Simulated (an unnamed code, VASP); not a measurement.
# Al24Si56H22O47 (amorphous Al2O3 on Si(100), 5.6 A) in two plane-wave programs

Wanted: the spread between two codes on one cell, functional and k mesh. The cell is taken from a series of runs on this material, whose earlier steps may have relaxed, scaled, displaced or heated it; both programs get it as it stands.

Program: the unnamed code. Level of theory: plane waves, with VASP 6.6.1 beside it; PBE. Results are calculated unless marked as measured.

### Step 1. The starting structure

The cell holds 149 atoms: 56 Si, 22 H, 24 Al and 47 O. Its edges and angles: a = 10.900 Å, b = 10.900 Å, c = 29.298 Å, α = 90.0°, β = 90.0°, γ = 90.0°. It derives from Si (7 planes of diamond Si(100)). A slab of 7 planes of diamond Si(100) (starting lattice constant a = 5.45 A), 10.90 x 10.90 A in plane, H on the bonds of its bottom face. 77 atoms (24 Al, 47 O, 6 H) packed at random on it at 3.05 g/cm^3 (a layer of 6.4 A) and pushed apart as soft spheres. Langevin MD at fixed cell with the MACE-MP-0b2 small potential (Batatia et al., arXiv:2401.00096), steps of 1 fs: 0.42 ps at 3000 K with the crystal held, 3000 to 800 K in 1.2 ps with the crystal held, 800 to 300 K in 0.6 ps with its inner planes held; soft walls kept the melt out of the crystal while it was held; a soft lid kept the melt together. Then the atoms relaxed with the bottom plane held, under. Vacuum lies along c.

### Step 2. VASP: single point, PBE

With cell and atoms fixed, the geometry can't cause a difference; cores, projectors, grids and the points listed under the comparison can.

Lines of VASP's logs that name or quote its potential files are left out.

INCAR

```
SYSTEM = Al24Si56H22O47
PREC = Accurate
ENCUT = 520
EDIFF = 1E-06
NELM = 120
ISMEAR = -1
SIGMA = 0.025
LREAL = Auto
ALGO = Normal
GGA = PE
NBANDS = 404
LORBIT = 11
LWAVE = .FALSE.
LCHARG = .FALSE.
ISIF = 2
LASPH = .TRUE.
GGA_COMPAT = .FALSE.
EFERMI = MIDGAP
```

POSCAR

```
Al24Si56H22O47
1.0
   10.9000000000      0.0000000000      0.0000000000
    0.0000000000     10.9000000000      0.0000000000
    0.0000000000      0.0000000000     29.2976300000
Si H Al O
56 22 24 47
Direct
    0.9977400000      0.9975100000      0.2281800000
    0.1250500000      0.1250500000      0.0853700000
    0.0000500000      0.2500500000      0.1318700000
    0.1236100000      0.3776600000      0.1789800000
    0.2500500000      0.0000500000      0.1318700000
    0.3755200000      0.1276700000      0.1775400000
    0.2511500000      0.2526300000      0.2242000000
    0.3750500000      0.3750500000      0.0853700000
    0.1309600000      0.1302400000      0.2713000000
    0.9924700000      0.2473000000      0.3137100000
    0.0667800000      0.3646400000      0.3730200000
    0.2421600000      0.0022600000      0.3216300000
    0.3997300000      0.1000800000      0.3642300000
    0.3747400000      0.3748700000      0.2730200000
    0.0011800000      0.5047200000      0.2273500000
    0.1250500000      0.6250500000      0.0853700000
    0.0000500000      0.7500500000      0.1318700000
    0.1241700000      0.8752200000      0.1798500000
    0.2500500000      0.5000500000      0.1318700000
    0.3725100000      0.6259400000      0.1787400000
    0.2509100000      0.7518700000      0.2275300000
    0.3750500000      0.8750500000      0.0853700000
    0.1230500000      0.6289600000      0.2769900000
    0.9895300000      0.7556900000      0.3234400000
    0.0698700000      0.9301200000      0.3639100000
    0.2641100000      0.5103800000      0.3223000000
    0.3675000000      0.6730400000      0.3605300000
    0.3747800000      0.8875400000      0.2714000000
    0.5018300000      0.0057900000      0.2238600000
    0.6250500000      0.1250500000      0.0853700000
[... 113 atom lines left out ...]
    0.4537900000      0.6505700000      0.4267300000
    0.0137500000      0.7252400000      0.5708500000
    0.7157900000      0.1788500000      0.5359800000
    0.6817200000      0.8766500000      0.4460800000
    0.7001000000      0.2773100000      0.4274900000
    0.4884100000      0.9523900000      0.6249600000
```

KPOINTS

```
Automatic mesh
0
Gamma
1 1 1
0 0 0
```

The projector-augmented-wave data sets are Si, H, Al and O (PBE family, release 64).

Launch:

```bash
$ export OMP_NUM_THREADS=3
$ mpirun -np 1 vasp_gam
```

Numbers of over 12 decimals in the logs are rounded to 6 here.

Log:

```text
[banner, memory and clock lines left out]
running    1 mpi-ranks, on    1 nodes
[...]
Offloading initialized ...    1 GPUs detected
[...]
LDA part: xc-table for (Slater+PW92), standard interpolation
 POSCAR, INCAR and KPOINTS ok, starting setup
[...]
entering main loop
       N       E                     dE             d eps       ncg     rms          rms(c)
DAV:   1     0.498009617615E+04    0.49801E+04   -0.28175E+05   816   0.130E+03
DAV:   2    -0.192127948048E+03   -0.51722E+04   -0.48802E+04  1028   0.283E+02
DAV:   3    -0.950375702666E+03   -0.75825E+03   -0.75147E+03  1016   0.113E+02
DAV:   4    -0.978762043896E+03   -0.28386E+02   -0.28269E+02   984   0.242E+01
[...]
DAV:  32    -0.874150073881E+03   -0.19518E-05   -0.19992E-07   616   0.708E-04    0.432E-04
DAV:  33    -0.874150075415E+03   -0.15335E-05   -0.15745E-07   616   0.553E-04    0.333E-04
DAV:  34    -0.874150076361E+03   -0.94608E-06   -0.76272E-08   616   0.345E-04
   1 F= -.87415008E+03 E0= -.87414991E+03  d E =-.340970E-03
```

Parts of OUTCAR (step 2):

```text
  FREE ENERGIE OF THE ION-ELECTRON SYSTEM (eV)
  ---------------------------------------------------
  free  energy   TOTEN  =      -874.1500763610 eV

  energy  without entropy=     -874.1497353905  energy(sigma->0) =     -874.14990588
```

### Step 3. The unnamed code: single point, PBE

The unnamed code runs on its default PAW (the set named soft_2) files.

The same cell, functional, mesh and smearing now go to the unnamed code, which takes its cutoff from its data sets.

input.yaml

```yaml
crystal:
  lattice:
    - [10.9, 0.0, 0.0]
    - [0.0, 10.9, 0.0]
    - [0.0, 0.0, 29.29763]
  atoms:
    - { symbol: Si, position: [0.99774, 0.99751, 0.22818] }
    - { symbol: Si, position: [0.12505, 0.12505, 0.08537] }
    - { symbol: Si, position: [5.0e-05, 0.25005, 0.13187] }
    - { symbol: Si, position: [0.12361, 0.37766, 0.17898] }
    - { symbol: Si, position: [0.25005, 5.0e-05, 0.13187] }
    - { symbol: Si, position: [0.37552, 0.12767, 0.17754] }
    - { symbol: Si, position: [0.25115, 0.25263, 0.2242] }
    - { symbol: Si, position: [0.37505, 0.37505, 0.08537] }
    - { symbol: Si, position: [0.13096, 0.13024, 0.2713] }
    - { symbol: Si, position: [0.99247, 0.2473, 0.31371] }
    - { symbol: Si, position: [0.06678, 0.36464, 0.37302] }
    - { symbol: Si, position: [0.24216, 0.00226, 0.32163] }
    - { symbol: Si, position: [0.39973, 0.10008, 0.36423] }
    - { symbol: Si, position: [0.37474, 0.37487, 0.27302] }
    - { symbol: Si, position: [0.00118, 0.50472, 0.22735] }
    - { symbol: Si, position: [0.12505, 0.62505, 0.08537] }
    - { symbol: Si, position: [5.0e-05, 0.75005, 0.13187] }
    - { symbol: Si, position: [0.12417, 0.87522, 0.17985] }
    - { symbol: Si, position: [0.25005, 0.50005, 0.13187] }
    - { symbol: Si, position: [0.37251, 0.62594, 0.17874] }
    - { symbol: Si, position: [0.25091, 0.75187, 0.22753] }
    - { symbol: Si, position: [0.37505, 0.87505, 0.08537] }
    - { symbol: Si, position: [0.12305, 0.62896, 0.27699] }
    - { symbol: Si, position: [0.98953, 0.75569, 0.32344] }
    - { symbol: Si, position: [0.06987, 0.93012, 0.36391] }
    - { symbol: Si, position: [0.26411, 0.51038, 0.3223] }
    - { symbol: Si, position: [0.3675, 0.67304, 0.36053] }
    - { symbol: Si, position: [0.37478, 0.88754, 0.2714] }
    - { symbol: Si, position: [0.50183, 0.00579, 0.22386] }
    - { symbol: Si, position: [0.62505, 0.12505, 0.08537] }
[... 113 atom lines left out ...]
    - { symbol: H, position: [0.95418, 0.80966, 0.48683] }
    - { symbol: H, position: [0.88743, 0.08959, 0.44129] }
    - { symbol: H, position: [0.01755, 0.08668, 0.63849] }
    - { symbol: H, position: [0.76449, 0.45092, 0.47851] }
    - { symbol: H, position: [0.27032, 0.07485, 0.66305] }
    - { symbol: H, position: [0.99631, 0.52673, 0.4371] }
kpoints:
  mp_grid: { grid: [1, 1, 1] }
hamiltonian:
  xc: pbe
scf:
  occupations: { method: fermi_dirac, width: 0.025 }
output:
  forces: true
  eigenvalues: true
```

Launch:

```bash
$ dft run input.yaml --threads 4 --pin off --max-ram 15872MiB --backend cpu --events-out ev --progress --plain --runs-dir out
```

Log:

```text
Engine: dft, aarch64-unknown-linux-gnu
Pseudopotentials: kind: paw
Pseudopotential: Si, paw, valence charge 4, recommended cutoff 420 eV (normal), Si.paw
Pseudopotential: H, paw, valence charge 1, recommended cutoff 420 eV (normal), H.paw
Pseudopotential: Al, paw, valence charge 3, recommended cutoff 420 eV (normal), Al.paw
Pseudopotential: O, paw, valence charge 6, recommended cutoff 420 eV (normal), O.paw
Functional definition: PBE
  parameter kappa = 0.804
  parameter beta = 0.066725
  exchange = pbe_x(kappa = kappa, mu = beta*pi^2/3)
  correlation = pbe_c(beta = beta)
Crystal: 149 atoms, lattice volume = 3480.851 Å³
Basis set: ecut = 420 eV, 67977 PW (Γ), exchange–correlation on 150×150×400 points (8 copies of the dense FFT grid, shifted against one another)
Bands: 449, of which v1, the nominal top of the filled ones, is band 300 counted from 1 (299 counted from 0)
Symmetry: 1 space group operations
Space group: P1 (ITA 1), of the structure as read, at distance tolerance 1.5e-4 Å
k-points: 1
Non-local potential: Si, projectors of the file, l = 0: 2, l = 1: 2, l = 2: 2
Non-local potential: H, projectors of the file, l = 0: 2, l = 1: 1
Non-local potential: Al, projectors of the file, l = 0: 2, l = 1: 2, l = 2: 1
Non-local potential: O, projectors of the file, l = 0: 2, l = 1: 2, l = 2: 1
PAW form: soft (Blöchl's): semilocal exchange-correlation on the pseudo side does not see the compensation charge
PAW one-centre angular grid: Si, 110 points (default); XC on 64 Gauss nodes
PAW one-centre angular grid: H, 110 points (default); XC on 64 Gauss nodes
PAW one-centre angular grid: Al, 110 points (default); XC on 64 Gauss nodes
PAW one-centre angular grid: O, 110 points (default); XC on 64 Gauss nodes
Initial density: superposition of atomic densities (neutral atoms: chi_scale 0, normalization atom), corrected by the library's trained network
Initial wavefunctions: pseudopotential atomic-orbital guess
Functional: x = pbe(κ = 0.804, μ = 0.219515), c = pbe(β = 0.066725)
SCF iter   1: F=—  HF=-75579.196748 eV  |F-HF|=—  |Δ(HF+E_count)|=         —  Δρ=2.94e-3  dr2=1.47e0  ethr=1.77e-3  ⟨swp⟩=8.0  Hψ=2303  notcnv=0  defer=107
preconditioner: auto → Resta (q_TF=auto, 2.035 Å⁻¹)  ε∞=3.2  [insulator: Δε(μ)=0.653 eV  Ē_g=9.914 eV  σ=0.025 eV  W_gap=1.00  n_scr=502 (ndim 8)  ℏωp=14.8 eV  f_vac=0.364  D(μ)=0.00/eV (n_scr^D=0)  ε∞_Penn≈3.2  vacuum switching on, ρ_ref=7.1e-3 e/Å³]
SCF iter   2: F=—  HF=-75579.093154 eV  |F-HF|=—  |Δ(HF+E_count)|=   1.04e-1  Δρ=3.67e-3  dr2=1.16e0  ethr=2.46e-4  ⟨swp⟩=2.0  Hψ=545  notcnv=0  defer=135
preconditioner: auto → LDOS  [insulator: Δε(μ)=0.234 eV  Ē_g=9.741 eV  σ=0.025 eV  W_gap=0.98  n_scr=502 (ndim 8)  ℏωp=14.8 eV  f_vac=0.365  D(μ)=1.60/eV (n_scr^D=2)  ε∞_Penn≈3.3  β→1.0]
SCF iter   3: F=—  HF=-75578.992972 eV  |F-HF|=—  |Δ(HF+E_count)|=   1.00e-1  Δρ=9.98e-4  dr2=3.98e-2  ethr=1.94e-4  ⟨swp⟩=3.0  Hψ=397  notcnv=0  defer=33
automatic band count: iteration 3 solves 347 bands in place of 449: the levels show a gap, and the empty bands left out lie too high to hold charge; the band table lists the bands solved (type scf.n_extra_bands for more)
SCF iter   4: F=—  HF=-75579.003453 eV  |F-HF|=—  |Δ(HF+E_count)|=   1.05e-2  Δρ=6.49e-4  dr2=3.88e-2  ethr=6.63e-6  ⟨swp⟩=3.0  Hψ=760  notcnv=0  defer=33
SCF iter   5: F=—  HF=-75578.999101 eV  |F-HF|=—  |Δ(HF+E_count)|=   4.35e-3  Δρ=2.49e-4  dr2=7.07e-3  ethr=6.46e-6  ⟨swp⟩=3.0  Hψ=593  notcnv=0  defer=33
SCF iter   6: F=—  HF=-75578.998934 eV  |F-HF|=—  |Δ(HF+E_count)|=   1.67e-4  Δρ=1.28e-4  dr2=7.73e-4  ethr=1.18e-6  ⟨swp⟩=3.0  Hψ=470  notcnv=0  defer=33
SCF iter   7: F=—  HF=-75578.998994 eV  |F-HF|=—  |Δ(HF+E_count)|=   6.02e-5  Δρ=4.14e-5  dr2=7.31e-5  ethr=1.29e-7  ⟨swp⟩=2.0  Hψ=585  notcnv=0  defer=33
SCF iter   8: F=—  HF=-75578.997128 eV  |F-HF|=—  |Δ(HF+E_count)|=   1.87e-3  Δρ=2.13e-5  dr2=1.67e-5  ethr=1.22e-8  ⟨swp⟩=3.0  Hψ=643  notcnv=0  defer=33
SCF iter   9: F=—  HF=-75578.997140 eV  |F-HF|=—  |Δ(HF+E_count)|=   1.14e-5  Δρ=1.04e-5  dr2=3.89e-6  ethr=2.78e-9  ⟨swp⟩=2.0  Hψ=588  notcnv=0  defer=33
SCF iter  10: F=—  HF=-75578.997143 eV  |F-HF|=—  |Δ(HF+E_count)|=   3.40e-6  Δρ=4.58e-6  dr2=7.46e-7  ethr=6.49e-10  ⟨swp⟩=3.0  Hψ=589  notcnv=0  defer=33
SCF iter  11: F=—  HF=-75578.997144 eV  |F-HF|=—  |Δ(HF+E_count)|=   9.13e-7  Δρ=2.49e-6  dr2=2.26e-7  ethr=1.24e-10  ⟨swp⟩=3.0  Hψ=648  notcnv=0  defer=33
SCF iter  12: F=-75578.997145 eV  HF=-75578.997144 eV  |F-HF|=2.00e-7  |Δ(HF+E_count)|=   4.03e-7  Δρ=9.50e-7  dr2=3.17e-8  ethr=1.67e-11  ⟨swp⟩=14.0  Hψ=1602  notcnv=0
SCF 1 converged in 12 iterations: F = -75578.997145 eV  dr2 = 3.17e-8
  greatest PAW one-centre occupation: 0.883 electrons in one spin orbital (limit 2), on the O atom at site 108 (counted from 0), in its partial waves of l = 0
SCF converged after 12 iterations
Free energy (F): -75578.997145 eV
[...]
atom  49  Si     0.02264281     0.02927849    -0.00857632
  atom  50  Si    -0.47350216    -0.46826670     0.19439477
  atom  51  Si     0.27954514     0.12237590     0.26755926
  atom  52  Si     0.97020164     0.67519165     2.15487171
  atom  53  Si    -1.13237902     8.09655092     6.58618768
  atom  54  Si     0.02051259    -0.20607908     0.52478253
  atom  55  Si     0.31443247     0.02746122     6.08054132
  atom  56  Si     0.07108926     0.06423416     0.02768578
  atom  57  H     -0.00720007    -0.00576997     0.02294815
  atom  58  H      0.01497269     0.01085574    -0.00089332
  atom  59  H      0.01525099    -0.01446338     0.02610820
  atom  60  H      0.01196659     0.00446438     0.02053209
  atom  61  H      0.00690384     0.00624793     0.01670385
  atom  62  H     -0.02609096    -0.00474926     0.03106304
  atom  63  H      0.01264913    -0.00797948     0.01725119
  atom  64  H     -0.00285247    -0.00789415     0.02163687
  atom  65  H      0.00794459     0.00597749     0.01193791
  atom  66  H     -0.01786312     0.00460225     0.02597637
  atom  67  H     -0.00166496    -0.01445361     0.02426956
  atom  68  H     -0.00377455    -0.00138534     0.02854967
  atom  69  H      0.00152000    -0.00038903     0.02194515
  atom  70  H      0.00080444     0.01829685     0.00989531
  atom  71  H      0.03142605     0.02562015     0.00132423
  atom  72  H     -0.04611508    -0.05881508     0.01845073
[...]
atom 142  O     -0.43639822     0.95082047    -4.32727807
  atom 143  O     -0.00027082     0.00001597     0.14123130
  atom 144  H     -0.03621756    -0.08639139    -0.05141554
  atom 145  H     -0.45143715    -0.59905518     2.85489296
  atom 146  H     -0.01736603     0.00470334    -0.02264202
  atom 147  H      0.00105460     0.02642051    -0.15250171
  atom 148  H      0.01773840     0.01679615    -0.07509998
  atom 149  H     -0.02105484    -0.10145587    -0.03029826
  max |Σ_I F_I| component: 3.15e-4 eV/Å
--- Band table (eV) ---
  k-point 0: bands = [... 296 lower, 0.9976, 1.0318, 1.2859, 1.3130, 1.7174, 1.7957, 1.8836, 1.9052, ... 43 higher]
```

Elapsed: 41 s, on 4 threads of Arm Neoverse V2, shared host; peak memory 4.3 GiB.

Reading the cycles: dr2 is the Hartree energy of the density residual (eV), the measure of convergence; HF is the Harris–Foulkes estimate of the energy, which meets the free energy F at convergence.

### Step 4. Side by side

Known differences besides the potentials themselves: the cutoff is 420 eV in the unnamed code and 520 eV in VASP (PREC = Accurate, projectors in real space). Total energies have different zeros and are not compared.

Both answers:

| quantity | unnamed code | VASP | difference |
| --- | --- | --- | --- |
| gap on the k mesh (eV) | 0.404 | 0.404 | +0.001 |

Forces on 9 of the 149 atoms, those with the largest forces and the largest differences (eV/Å; atoms numbered as in POSCAR):

| atom | unnamed code x, y, z | VASP x, y, z |
| --- | --- | --- |
| Si11 | 0.402, 1.655, 7.599 | 0.279, 1.596, 7.564 |
| Si13 | 0.850, -0.691, 6.119 | 0.827, -0.669, 6.092 |
| Si27 | -0.946, 1.402, 7.462 | -0.927, 1.389, 7.421 |
| Si39 | 0.079, -0.338, 7.133 | 0.079, -0.336, 7.098 |
| Si53 | -1.132, 8.097, 6.586 | -1.096, 8.120, 6.583 |
| Si55 | 0.314, 0.027, 6.081 | 0.311, 0.020, 6.066 |
| H77 | 0.018, 0.017, -0.075 | -0.044, -0.050, 0.004 |
| O113 | 0.748, 0.702, -4.009 | 0.862, 0.746, -3.989 |
| O115 | -1.978, -9.177, -4.593 | -1.977, -9.218, -4.617 |

The forces differ by 19 meV/Å r.m.s., which is 1.5 % of the r.m.s. force of 1.263 eV/Å (both taken over all components). A gap on the mesh is an upper bound, since the band edges may lie between its points. Where the cell holds vacuum, a pressure given here is an average over it and none of the material.

### Step 5. Summary of results

```json
{
  "r.m.s. force difference (single point, PBE)": "1.5 % of the r.m.s. force"
}
```

The r.m.s. force difference is 1.5 % of the r.m.s. force (single point, PBE), within the 3 % picked in this series as the mark of a large difference. Such differences can come from data sets, numerical settings and the points named under the comparisons, not from the functional's error against experiment.

[Lines on the potential files, build, host, timing and source positions are cut from VASP's logs without a mark.]

[Logs are printed without paths, hosts, clocks, repeated set-up lines and the standing remarks that a program may print on its own settings, such as how far it seeks lower states.]

[Hosts, paths, dates, database ids (printed as entryN), source tags and the programs' standing remarks are cut or masked in the printed files.]

[VASP runs that did not converge can be left out without a line of their own.]
